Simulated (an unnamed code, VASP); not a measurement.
# SbAs in two plane-wave programs

Wanted: the spread between two codes on one cell, functional and k mesh. The cell comes out of the VASP series on this material, whose earlier steps may have relaxed, scaled or displaced it; both programs get it as it stands.

Calculated with the unnamed code; plane waves, with VASP 6.6.1 beside it; relaxation of cell and atoms at HSE06.

## 1. The structure

It takes space group R3m (No. 160, trigonal). The conventional cell has a = 4.077 Å, b = 4.077 Å, c = 10.694 Å, α = 90.00°, β = 90.00°, γ = 120.00°. Nearest to Sb lie 6 As at 2.70 to 3.26 Å. Nearest to As lie 6 Sb at 2.70 to 3.26 Å. Farther neighbours are not listed.

As a file:

```xyz
2
Lattice="2.0383 1.1768 3.5648 -2.0383 1.1768 3.5648 0.0000 -2.3537 3.5648" Properties=species:S:1:pos:R:3 pbc="T T T"
Sb    0.0000    0.0000    8.2549
As    0.0000    0.0000    2.4396
```

## 2. VASP: relaxation of cell and atoms, HSE06

The relaxed volume is the usual yardstick between codes: its relative difference is about their pressure difference at one cell divided by the bulk modulus.

Lines of VASP's logs that name or quote its potential files are left out.

INCAR

```
SYSTEM = SbAs
PREC = Accurate
ENCUT = 450
EDIFF = 1E-06
NELM = 100
ISMEAR = 0
SIGMA = 0.03
LREAL = .FALSE.
ALGO = Normal
LHFCALC = .TRUE.
AEXX = 0.25
GGA = PE
HFSCREEN = 0.2
LASPH = .TRUE.
PRECFOCK = Fast
LORBIT = 11
LWAVE = .FALSE.
LCHARG = .FALSE.
KPAR = 2
IBRION = 2
NSW = 50
ISIF = 3
EDIFFG = -0.01
```

POSCAR

```
SbAs
1.0
    2.0383454503      1.1768392944      3.5648260425
   -2.0383454503      1.1768392944      3.5648260425
    0.0000000000     -2.3536785888      3.5648260425
Sb As
1 1
Direct
    0.7718840144      0.7718840144      0.7718840144
    0.2281179856      0.2281179856      0.2281179856
```

KPOINTS

```
Automatic mesh
0
Gamma
4 4 4
0 0 0
```

PAW data sets: Sb and As (PBE family, release 64).

Command:

```console
$ mpirun -np 2 vasp_std
```

Numbers of over 12 decimals in the logs are rounded to 6 here.

The log of the run:

```text
[banner, memory and clock lines left out]
running    2 mpi-ranks, on    1 nodes
 distrk:  each k-point on    1 cores,    2 groups
 distr:  one band on    1 cores,    1 groups

 POSCAR found type information on POSCAR SbAs
 POSCAR found :  2 types and       2 ions
 LDA part: xc-table for (Slater+PW92), standard interpolation
 found WAVECAR, reading the header
 POSCAR, INCAR and KPOINTS ok, starting setup
 FFT: planning ... GRIDC
 FFT: planning ... GRID_SOFT
 FFT: planning ... GRID
 reading WAVECAR
 the WAVECAR file was read successfully
 initial charge from wavefunction
 entering main loop
       N       E                     dE             d eps       ncg     rms          rms(c)
DAV:   1    -0.108011969417E+02   -0.10801E+02   -0.19142E+00   234   0.107E+01    0.150E+01
DAV:   2    -0.108105357540E+02   -0.93388E-02   -0.31074E-02   263   0.155E+00    0.972E+00
DAV:   3    -0.108092859258E+02    0.12498E-02   -0.27650E-03   241   0.317E-01    0.597E+00
DAV:   4    -0.108086651474E+02    0.62078E-03   -0.66178E-04   238   0.169E-01    0.358E+00
DAV:   5    -0.108084774017E+02    0.18775E-03   -0.23639E-04   250   0.963E-02    0.214E+00
DAV:   6    -0.108084349757E+02    0.42426E-04   -0.76354E-05   267   0.499E-02    0.127E+00
DAV:   7    -0.108084282433E+02    0.67323E-05   -0.21827E-05   258   0.255E-02    0.761E-01
DAV:   8    -0.108084291883E+02   -0.94502E-06   -0.61984E-06   247   0.145E-02
   1 F= -.10808429E+02 E0= -.10808429E+02  d E =-.108084E+02
[...]
2 F= -.10808455E+02 E0= -.10808455E+02  d E =-.255421E-04
[...]
3 F= -.10808456E+02 E0= -.10808456E+02  d E =-.266091E-04
 curvature:  -0.63 expect dE=-0.110E-04 dE for cont linesearch -0.550E-08
 trial: gam= 0.42908 g(F)=  0.121E-05 g(S)=  0.163E-04 ort = 0.589E-06 (trialstep = 0.105E+01)
 search vector abs. value=  0.253E-04
 bond charge predicted
       N       E                     dE             d eps       ncg     rms          rms(c)
DAV:   1    -0.108084723440E+02   -0.16570E-04   -0.54431E-04   238   0.146E-01    0.154E-02
DAV:   2    -0.108084678181E+02    0.45259E-05   -0.18163E-05   279   0.299E-02    0.126E-02
DAV:   3    -0.108084638993E+02    0.39188E-05   -0.67047E-06   258   0.147E-02    0.671E-03
DAV:   4    -0.108084628700E+02    0.10294E-05   -0.18660E-06   124   0.783E-03    0.341E-03
DAV:   5    -0.108084625334E+02    0.33660E-06   -0.54441E-07   122   0.468E-03
   4 F= -.10808463E+02 E0= -.10808463E+02  d E =-.673596E-05
 trial-energy change:   -0.000007  1 .order   -0.000008   -0.000019    0.000003
 step:   0.9036(harm=  0.9036)  dis= 0.00031  next Energy=   -10.808464 (dE=-0.804E-05)
 reached required accuracy - stopping structural energy minimisation
```

From OUTCAR (step 2):

```text
ion  position               nearest neighbor table
   1  0.772  0.772  0.772-   2 2.70   2 2.70   2 2.70   2 3.26   2 3.26   2 3.26
   2  0.228  0.228  0.228-   1 2.70   1 2.70   1 2.70   1 3.26   1 3.26   1 3.26

  LATTYP: Found a trigonal (rhomboedric) cell.
 ALAT       =     4.2717429245
 COS(alpha) =     0.5446185299

 Subroutine GETGRP returns: Found  6 space group operations
 (whereof  6 operations were pure point group operations)

The static configuration has the point symmetry C_3v.

 Found     13 irreducible k-points:

   k-points           NKPTS =     13   k-points in BZ     NKDIM =     64   number of bands    NBANDS=      9

   dimension x,y,z NGX =    30 NGY =   30 NGZ =   30
   dimension x,y,z NGXF=    60 NGYF=   60 NGZF=   60

   ENCUT  =  450.0 eV  33.07 Ry    5.75 a.u.   7.39  7.39  7.39*2*pi/ulx,y,z

   NELECT =      10.0000    total number of electrons

 k-points in reciprocal lattice and weights: Automatic mesh
   0.00000000  0.00000000  0.00000000       0.016
   0.25000000  0.00000000  0.00000000       0.094
   0.50000000  0.00000000  0.00000000       0.047
   0.25000000  0.25000000  0.00000000       0.094
   0.50000000  0.25000000  0.00000000       0.188
  -0.25000000  0.25000000  0.00000000       0.094
   0.50000000  0.50000000  0.00000000       0.047
   0.25000000  0.25000000  0.25000000       0.031
   0.50000000  0.25000000  0.25000000       0.094
  -0.25000000  0.25000000  0.25000000       0.094
   0.50000000  0.50000000  0.25000000       0.094
  -0.25000000  0.50000000  0.25000000       0.094
   0.50000000  0.50000000  0.50000000       0.016

  exchange ACFDT corr.  =         0.00000000  see jH, gK, PRB 81, 115126

 average (electrostatic) potential at core
       1 -82.9522       2 -45.0369

 E-fermi :   6.1525

 k-point     1 :       0.0000    0.0000    0.0000
  band No.  band energies     occupation
      1      -9.0463      2.00000
      2       0.7167      2.00000
      3       3.9910      2.00000
      4       3.9910      2.00000
      5       4.0468      2.00000
      6       8.6426      0.00000
      7       9.8371      0.00000
      8       9.8371      0.00000
      9      12.8232      0.00000

 k-point     2 :       0.2500    0.0000    0.0000
  band No.  band energies     occupation
      1      -8.2542      2.00000
      2      -1.9446      2.00000
      3       3.7264      2.00000
      4       3.8529      2.00000
      5       5.0519      2.00000
      6       7.9926      0.00000
      7       8.6022      0.00000
      8       8.7271      0.00000
      9      12.3148      0.00000

 k-point     3 :       0.5000    0.0000    0.0000
  band No.  band energies     occupation
      1      -6.5929      2.00000
      2      -4.7918      2.00000
      3       3.5247      2.00000
      4       3.8565      2.00000
      5       6.0192      2.00000
      6       6.3113      0.00000
      7       7.4061      0.00000
      8       7.7624      0.00000
      9      15.2491      0.00000

  Total        0.0033763      0.0033763      0.0030119      0.0000000      0.0000000      0.0000000
  in kB        0.1054303      0.1054303      0.0940502      0.0000000      0.0000000      0.0000000
  external PRESSURE =       0.1016369 kB  Pullay stress =       0.0000000 kB

  energy-cutoff  :      450.00
  volume of cell :       51.31
      direct lattice vectors                 reciprocal lattice vectors
     2.037035756  1.176083142  3.569478269     0.245454700  0.141713337  0.093384329
    -2.037035756  1.176083142  3.569478269    -0.245454700  0.141713337  0.093384329
     0.000000000 -2.352166284  3.569478269     0.000000000 -0.283426674  0.093384329

 POSITION                                       TOTAL-FORCE (eV/Angst)
 -----------------------------------------------------------------------------------
      0.00000      0.00000      8.26480         0.000000     -0.000000      0.007569
      0.00000      0.00000      2.44366         0.000000      0.000000     -0.007569
 -----------------------------------------------------------------------------------
    total drift:                                0.000000      0.000000     -0.000042

  FREE ENERGIE OF THE ION-ELECTRON SYSTEM (eV)
  ---------------------------------------------------
  free  energy   TOTEN  =       -10.8084625334 eV

  energy  without entropy=      -10.8084625334  energy(sigma->0) =      -10.80846253

 reached required accuracy - stopping structural energy minimisation

 total charge
# of ion       s       p       d       tot
------------------------------------------
    1        1.242   1.262   0.048   2.552
    2        1.326   1.386   0.040   2.752
--------------------------------------------------
tot          2.568   2.648   0.088   5.304

[... 3 further parts left out ...]
```

CONTCAR:

```
SbAs
   1.00000000000000
     2.0370357555441569    1.1760831417802196    3.5694782688398599
    -2.0370357555441569    1.1760831417802196    3.5694782688398599
     0.0000000000000000   -2.3521662835604391    3.5694782688398599
  Sb              As
     1     1
Direct
     0.7718025980893445    0.7718025980893445    0.7718025980893445
     0.2281994019106575    0.2281994019106575    0.2281994019106575
```

[end of part 1 of 2]

[Lines on the potential files, build, host, timing and source positions are cut from VASP's logs without a mark.]

[Logs are printed without paths, hosts, clocks, repeated set-up lines and the standing remarks that a program may print on its own settings, such as how far it seeks lower states.]

[Hosts, paths, dates, database ids (printed as entryN), source tags and the programs' standing remarks are cut or masked in the printed files.]
